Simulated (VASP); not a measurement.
# La3Zn (Pm-3m) in VASP: notebook

The runs below take La3Zn through single point, relaxation of cell and atoms, with PBEsol.

All numbers are computed with VASP 6.6.1; they aren't measurements. Logs are shortened: lines on timing, memory, paths and dates and some standing lists are left out, and cuts for length are marked.

## Step 1: The cell of the first run

The structure is cubic, space group Pm-3m (No. 221). Conventional cell: a = 4.845 Å, b = 4.845 Å, c = 4.845 Å, α = 90.00°, β = 90.00°, γ = 90.00°. La (site symmetry 4/mmm) has 8 La at 3.43 Å and 4 Zn at 3.43 Å within 4.5 Å. Zn (site symmetry m-3m) has 12 La at 3.43 Å within 4.5 Å.

## Step 2: Single point, PBEsol

Contents of INCAR:

```
ALGO = Normal ; EDIFF = 1E-7
ENCUT = 520 ; GGA = PS
ISIF = 2 ; ISMEAR = 1
LASPH = T ; LCHARG = F
LREAL = F ; LWAVE = F
NBANDS = 30 ; NELM = 100
PREC = Accurate ; SIGMA = 0.1
```

Contents of KPOINTS:

```
k-points
0
Gamma
  5 5 5
```

Contents of POSCAR:

```
La3Zn
1.0
    4.8450909922      0.0000000000      0.0000000000
    0.0000000000      4.8450909922      0.0000000000
    0.0000000000      0.0000000000      4.8450909922
La Zn
3 1
Direct
    0.0000000000      0.5000000000      0.5000000000
    0.5000000000      0.0000000000      0.5000000000
    0.5000000000      0.5000000000      0.0000000000
    0.0000000000      0.0000000000      0.0000000000
```

Potentials or basis: VASP PAW PBE potentials, release 64 (La, Zn).

The run is started by

```console
cat potpaw_PBE.64/La/POTCAR potpaw_PBE.64/Zn/POTCAR > POTCAR
mpirun -np 1 vasp_std > vasp.out
```

OUTCAR:

```text
EDIFF = 1E-7
   ENCUT = 520
   GGA = PS
   ISIF = 2
   ISMEAR = 1
   LASPH = T
   LREAL = F
   NELM = 100
   PREC = Accurate

 ion  position               nearest neighbor table
   1  0.000  0.500  0.500-   2 3.43   3 3.43   3 3.43   2 3.43   2 3.43   3 3.43   3 3.43   2 3.43

   2  0.500  0.000  0.500-   1 3.43   3 3.43   3 3.43   1 3.43   3 3.43   3 3.43   1 3.43   1 3.43

   3  0.500  0.500  0.000-   1 3.43   2 3.43   1 3.43   2 3.43   2 3.43   2 3.43   1 3.43   1 3.43

   4  0.000  0.000  0.000-

  LATTYP: Found a simple cubic cell.
 ALAT       =     4.8450909922

  Lattice vectors:

 A1 = (   4.8450909922,   0.0000000000,   0.0000000000)
 A2 = (   0.0000000000,   4.8450909922,   0.0000000000)
 A3 = (   0.0000000000,   0.0000000000,   4.8450909922)

Analysis of symmetry for initial positions (statically):
=====================================================================
 Subroutine PRICEL returns:
 Original cell was already a primitive cell.

 Routine SETGRP: Setting up the symmetry group for a
 simple cubic supercell.

 Subroutine GETGRP returns: Found 48 space group operations
 (whereof 48 operations were pure point group operations)
 out of a pool of 48 trial point group operations.

The static configuration has the point symmetry O_h .

Analysis of symmetry for dynamics (positions and initial velocities):
=====================================================================
 Subroutine PRICEL returns:
 Original cell was already a primitive cell.

 Routine SETGRP: Setting up the symmetry group for a
 simple cubic supercell.

 Subroutine GETGRP returns: Found 48 space group operations
 (whereof 48 operations were pure point group operations)
 out of a pool of 48 trial point group operations.

The dynamic configuration has the point symmetry O_h .

 Subroutine INISYM returns: Found 48 space group operations
 (whereof 48 operations are pure point group operations),
 and found     1 'primitive' translations

----------------------------------------------------------------------------------------

                                     Primitive cell

  volume of cell :     113.7381

  direct lattice vectors                    reciprocal lattice vectors
     4.845090992  0.000000000  0.000000000     0.206394473  0.000000000  0.000000000
     0.000000000  4.845090992  0.000000000     0.000000000  0.206394473  0.000000000
     0.000000000  0.000000000  4.845090992     0.000000000  0.000000000  0.206394473

  length of vectors
     4.845090992  4.845090992  4.845090992     0.206394473  0.206394473  0.206394473

  position of ions in fractional coordinates (direct lattice)
     0.000000000  0.500000000  0.500000000
     0.500000000  0.000000000  0.500000000
     0.500000000  0.500000000  0.000000000
     0.000000000  0.000000000  0.000000000

  ion indices of the primitive-cell ions
   primitive index   ion index
                 1           1
                 2           2
                 3           3
                 4           4

----------------------------------------------------------------------------------------

 KPOINTS: k-points

Automatic generation of k-mesh.
 Grid dimensions read from file:
 generate k-points for:    5    5    5

 Generating k-lattice:

  Cartesian coordinates                     Fractional coordinates (reciprocal lattice)
     0.041278895  0.000000000  0.000000000     0.200000000  0.000000000  0.000000000
     0.000000000  0.041278895  0.000000000     0.000000000  0.200000000  0.000000000
     0.000000000  0.000000000  0.041278895     0.000000000  0.000000000  0.200000000

  Length of vectors
     0.041278895  0.041278895  0.041278895

  Shift w.r.t. Gamma in fractional coordinates (k-lattice)
     0.000000000  0.000000000  0.000000000

 Subroutine IBZKPT returns following result:
 ===========================================

 Found     10 irreducible k-points:

 Following reciprocal coordinates:
            Coordinates               Weight
  0.000000  0.000000  0.000000      1.000000
  0.200000  0.000000  0.000000      6.000000
  0.400000  0.000000  0.000000      6.000000
  0.200000  0.200000  0.000000     12.000000
  0.400000  0.200000  0.000000     24.000000
  0.400000  0.400000  0.000000     12.000000
  0.200000  0.200000  0.200000      8.000000
  0.400000  0.200000  0.200000     24.000000
  0.400000  0.400000  0.200000     24.000000
  0.400000  0.400000  0.400000      8.000000
   k-points           NKPTS =     10   k-points in BZ     NKDIM =     10   number of bands    NBANDS=     30
   number of dos      NEDOS =    301   number of ions     NIONS =      4
   total plane-waves  NPLWV =  46656
   dimension x,y,z NGX =    36 NGY =   36 NGZ =   36
   dimension x,y,z NGXF=    72 NGYF=   72 NGZF=   72
   ions per type =               3   1
   NGX,Y,Z   is equivalent  to a cutoff of  12.35, 12.35, 12.35 a.u.
   NGXF,Y,Z  is equivalent  to a cutoff of  24.70, 24.70, 24.70 a.u.
 SYSTEM =  unknown system
   PREC   = accura    normal or accurate (medium, high low for compatibility)
   ISTART =      0    job   : 0-new  1-cont  2-samecut
   ICHARG =      2    charge: 1-file 2-atom 10-const
   ISPIN  =      1    spin polarized calculation?
   LNONCOLLINEAR =      F non collinear calculations
   LSORBIT =      F    spin-orbit coupling
   LASPH  =      T    aspherical Exc in radial PAW
   ENCUT  =  520.0 eV  38.22 Ry    6.18 a.u.   9.01  9.01  9.01*2*pi/ulx,y,z
   NELM   =    100;   NELMIN=  2; NELMDL= -5     # of ELM steps
   EDIFF  = 0.1E-06   stopping-criterion for ELM
   LREAL  =      F    real-space projection
   EDIFFG = 0.1E-05   stopping-criterion for IOM
   NSW    =      0    number of steps for IOM
   IBRION =     -1    ionic relax: 0-MD 1-quasi-New 2-CG
   NFREE  =      0    steps in history (QN), initial steepest desc. (CG)
   ISIF   =      2    stress and relaxation
   ISYM   =      2    0-nonsym 1-usesym 2-fastsym
   POTIM  = 0.5000    time-step for ionic-motion
   TEBEG  =    0.0;   TEEND  =   0.0 temperature during run
   PSTRESS=    0.0 pullay stress
   NELECT =      45.0000    total number of electrons
   NUPDOWN=      -1.0000    fix difference up-down
   EMIN   =  10.00;   EMAX   =-10.00  energy-range for DOS
   EFERMI =   0.00;   METHOD = LEGACY
   ISMEAR =     1;   SIGMA  =   0.10  broadening in eV -4-tet -1-fermi 0-gaus
   EFERMI_NEDOS =   21; number of points for ismear=-14 and -15
   IALGO  =     38    algorithm
   IMIX   =      4    mixing-type and parameters
     AMIX     =   0.40;   BMIX     =  1.00
     AMIX_MAG =   1.60;   BMIX_MAG =  1.00
  volume/ion in A,a.u.               =      28.43       191.89
  Fermi-wavevector in a.u.,A,eV,Ry     =   1.201832  2.271133 19.652254  1.444400
  Thomas-Fermi vector in A             =   2.337630
   LORBIT       =      0    0 simple, 1 ext, 2 COOP (PROOUT), +10 PAW based schemes
   GGA     = PS    functional components
   LHFCALC =     F    Hartree Fock is set to
   AEXX    =    0.0000 exact exchange contribution
   IVDW    =     0    specifies the selected vdW correction
   LEPSILON=     F    determine dielectric tensor
   LRPA    =     F    only Hartree local field effects (RPA)
 non-spin polarized calculation
 Methfessel and Paxton  Order N= 1 SIGMA  =   0.10
  energy-cutoff  :      520.00
  volume of cell :      113.74
 maximum number of plane-waves:      3071
   NGX = 19   NGY = 19   NGZ = 19

 number of electron      45.0000019 magnetization

 Free energy of the ion-electron system (eV)
  ---------------------------------------------------
  ext. energy  EPLUGINS =         0.00000000
  ---------------------------------------------------
  free energy    TOTEN  =       -17.88607718 eV

  energy without entropy =      -17.89167417  energy(sigma->0) =      -17.88794284

 E-fermi :   8.0092     XC(G=0): -10.3936

 val. band max:        8.0071736216   @ k =   0.4000   0.4000   0.2000
 cond. band min:       8.1054736615   @ k =   0.4000   0.2000   0.2000
 fundamental gap:      0.0983000398
 Fermi energy:         8.0091834358

 k-point     1 :       0.0000    0.0000    0.0000
  band No.  band energies     occupation
      1     -24.7978      2.00000
      2     -24.2720      2.00000
      3     -24.2720      2.00000
      4      -9.2370      2.00000
      5      -9.2370      2.00000
      6      -9.2370      2.00000
[... 22 lines left out ...]
     29      10.0536      0.00000
     30      10.0574      0.00000

 k-point     2 :       0.2000    0.0000    0.0000
  band No.  band energies     occupation
      1     -24.7555      2.00000
      2     -24.3179      2.00000
      3     -24.2711      2.00000
      4      -9.1490      2.00000
      5      -9.1490      2.00000
      6      -9.1002      2.00000
[... 22 lines left out ...]
     29       9.8853     -0.00000
     30      10.0607      0.00000

 k-point     3 :       0.4000    0.0000    0.0000
  band No.  band energies     occupation
      1     -24.6560      2.00000
      2     -24.4233      2.00000
      3     -24.2695      2.00000
      4      -8.9601      2.00000
      5      -8.9601      2.00000
      6      -8.7131      2.00000
[... 22 lines left out ...]
     29       9.4428     -0.00000
     30       9.8843     -0.00000

 k-point     4 :       0.2000    0.2000    0.0000
  band No.  band energies     occupation
      1     -24.7160      2.00000
      2     -24.3342      2.00000
      3     -24.2957      2.00000
      4      -9.2250      2.00000
      5      -9.0575      2.00000
      6      -8.8438      2.00000
[... 22 lines left out ...]
     29       9.8019     -0.00000
     30       9.8792     -0.00000

 k-point     5 :       0.4000    0.2000    0.0000
  band No.  band energies     occupation
      1     -24.6217      2.00000
      2     -24.4228      2.00000
      3     -24.3036      2.00000
      4      -9.1077      2.00000
      5      -8.8554      2.00000
      6      -8.6960      2.00000
[... 22 lines left out ...]
     29       9.7619     -0.00000
     30       9.8974     -0.00000

 k-point     6 :       0.4000    0.4000    0.0000
  band No.  band energies     occupation
      1     -24.5362      2.00000
      2     -24.4318      2.00000
      3     -24.3790      2.00000
      4      -9.1869      2.00000
      5      -8.9994      2.00000
      6      -8.5941      2.00000
[... 22 lines left out ...]
     29       9.7917     -0.00000
     30       9.9170     -0.00000

 k-point     7 :       0.2000    0.2000    0.2000
  band No.  band energies     occupation
      1     -24.6799      2.00000
      2     -24.3330      2.00000
      3     -24.3330      2.00000
      4      -9.3580      2.00000
      5      -8.8015      2.00000
      6      -8.8015      2.00000
[... 22 lines left out ...]
     29       9.8084     -0.00000
     30       9.8186     -0.00000

 k-point     8 :       0.4000    0.2000    0.2000
  band No.  band energies     occupation
      1     -24.5927      2.00000
      2     -24.4222      2.00000
      3     -24.3312      2.00000
      4      -9.3466      2.00000
      5      -8.7652      2.00000
      6      -8.7137      2.00000
[... 22 lines left out ...]
     29       9.8554     -0.00000
     30       9.8674     -0.00000

 k-point     9 :       0.4000    0.4000    0.2000
  band No.  band energies     occupation
      1     -24.5200      2.00000
      2     -24.4304      2.00000
      3     -24.3924      2.00000
      4      -9.5049      2.00000
      5      -9.0126      2.00000
      6      -8.7223      2.00000
[... 22 lines left out ...]
     29       9.8251     -0.00000
     30       9.8880     -0.00000

 k-point    10 :       0.4000    0.4000    0.4000
  band No.  band energies     occupation
      1     -24.4795      2.00000
      2     -24.4281      2.00000
      3     -24.4281      2.00000
      4      -9.7989      2.00000
      5      -9.0129      2.00000
      6      -8.9937      2.00000
[... 22 lines left out ...]
     29       9.6649     -0.00000
     30       9.9490     -0.00000

------------------------ aborting loop because EDIFF is reached ----------------------------------------

  FORCE on cell =-STRESS in cart. coord.  units (eV):
  Direction    XX          YY          ZZ          XY          YZ          ZX
  --------------------------------------------------------------------------------------
  -------------------------------------------------------------------------------------
  Total        0.1243353      0.1243353      0.1243353      0.0000000      0.0000000      0.0000000
  in kB        1.7514557      1.7514557      1.7514557      0.0000000      0.0000000      0.0000000
  external PRESSURE =       1.7514557 kB  Pullay stress =       0.0000000 kB

 VOLUME and BASIS-vectors are now :
 -----------------------------------------------------------------------------
  energy-cutoff  :      520.00
  volume of cell :      113.74
      direct lattice vectors                 reciprocal lattice vectors
     4.845090992  0.000000000  0.000000000     0.206394473  0.000000000  0.000000000
     0.000000000  4.845090992  0.000000000     0.000000000  0.206394473  0.000000000
     0.000000000  0.000000000  4.845090992     0.000000000  0.000000000  0.206394473

 POSITION                                       TOTAL-FORCE (eV/Angst)
 -----------------------------------------------------------------------------------
      0.00000      2.42255      2.42255         0.000000      0.000000      0.000000
      2.42255      0.00000      2.42255         0.000000      0.000000      0.000000
      2.42255      2.42255      0.00000         0.000000      0.000000      0.000000
      0.00000      0.00000      0.00000         0.000000      0.000000      0.000000
 -----------------------------------------------------------------------------------
    total drift:                                0.000000      0.000000      0.000000

  FREE ENERGIE OF THE ION-ELECTRON SYSTEM (eV)
  ---------------------------------------------------
  free  energy   TOTEN  =       -17.8860771833 eV

  energy  without entropy=      -17.8916741680  energy(sigma->0) =      -17.88794284
```

Wall time 1.7 min (1 thread of Intel Xeon 8259CL, shared host); peak memory 0.23 GiB.

What came out:

- Free energy: -17.8861 eV
- Pressure: 0.2 GPa
- Band gap on the k mesh: zero (an odd number of electrons rules out a gap without spin polarisation)

Caveat: the PAW data sets were made with another functional, which shifts forces and pressure a little; spin-orbit coupling is left out, which moves the levels of the heavy elements.

## Step 3: Relaxation of cell and atoms, PBEsol

This run uses another cell than the first one, of 30.57 Å³/atom.

Contents of INCAR:

```
SYSTEM = La3Zn
PREC = Accurate
ENCUT = 600
EDIFF = 1E-6
ISMEAR = 1
SIGMA = 0.1
LREAL = .FALSE.
LASPH = .TRUE.
NELM = 80
ALGO = Normal
ISIF = 3
LWAVE = .FALSE.
LCHARG = .FALSE.
GGA = PS
IBRION = 2
NSW = 80
EDIFFG = -0.05
```

Contents of KPOINTS:

```
regular mesh
0
G
  5 5 5
  0 0 0
```

Contents of POSCAR:

```
La3Zn
1.0
    4.9636630000      0.0000000000      0.0000000000
    0.0000000000      4.9636630000      0.0000000000
    0.0000000000      0.0000000000      4.9636630000
La Zn
3 1
Direct
    0.0000000000      0.5000000000      0.5000000000
    0.5000000000      0.0000000000      0.5000000000
    0.5000000000      0.5000000000      0.0000000000
    0.0000000000      0.0000000000      0.0000000000
```

Potentials or basis: VASP PAW PBE potentials, release 64 (La, Zn).

The run is started by

```console
cat potpaw_PBE.64/La/POTCAR potpaw_PBE.64/Zn/POTCAR > POTCAR
mpirun -np 1 vasp_std > vasp.out
```

It took 3.5 min on 1 thread of Intel Xeon 8259CL, shared host; peak memory 0.27 GiB.

It converged, with:

```yaml
Free_energy: -17.8868 eV
Relaxed_volume: 28.49 Å³/atom
Relaxed_cell: a = 4.848 Å, b = 4.848 Å, c = 4.848 Å, α = 90.00°, β = 90.00°, γ = 90.00°
Space_group_after_relaxing_to_0.1_Å: Pm-3m (No. 221)
Energy_gained_by_relaxing: 16.8 meV/atom
Ionic_steps: 2
Pressure_after_relaxing: 0.1 GPa
Band_gap_on_the_k_mesh: zero (an odd number of electrons rules out a gap without spin polarisation)
```

Step by step:
| step | energy change (eV) | largest force (eV/Å) | pressure (GPa) | volume (Å³) |
| --- | --- | --- | --- | --- |
| 1 | 0.0000 | 0.0000 | -2.53 | 122.29 |
| 2 | -0.0672 | 0.0000 | 0.08 | 113.96 |

Final structure:
```
CELL_PARAMETERS angstrom
4.84828 0.00000 0.00000
0.00000 4.84828 0.00000
0.00000 0.00000 4.84828
ATOMIC_POSITIONS crystal
La 0.00000 0.50000 0.50000
La 0.50000 0.00000 0.50000
La 0.50000 0.50000 0.00000
Zn 0.00000 0.00000 0.00000
```

Levels at points of the mesh, in eV from the Fermi level:
```
           k point  band 20  band 21  band 22  band 23  band 24  band 25  band 26  band 27
(0.00, 0.00, 0.00)    -1.08    -1.08    -1.08    -0.95    -0.95     1.35     1.35     1.35
```

Caveat: the PAW data sets were made with another functional, which shifts forces and pressure a little; spin-orbit coupling is left out, which moves the levels of the heavy elements.

(Continued in part 2 of 2.)

The gap in the log of VASP goes by the Fermi energy; the results here count the filled bands.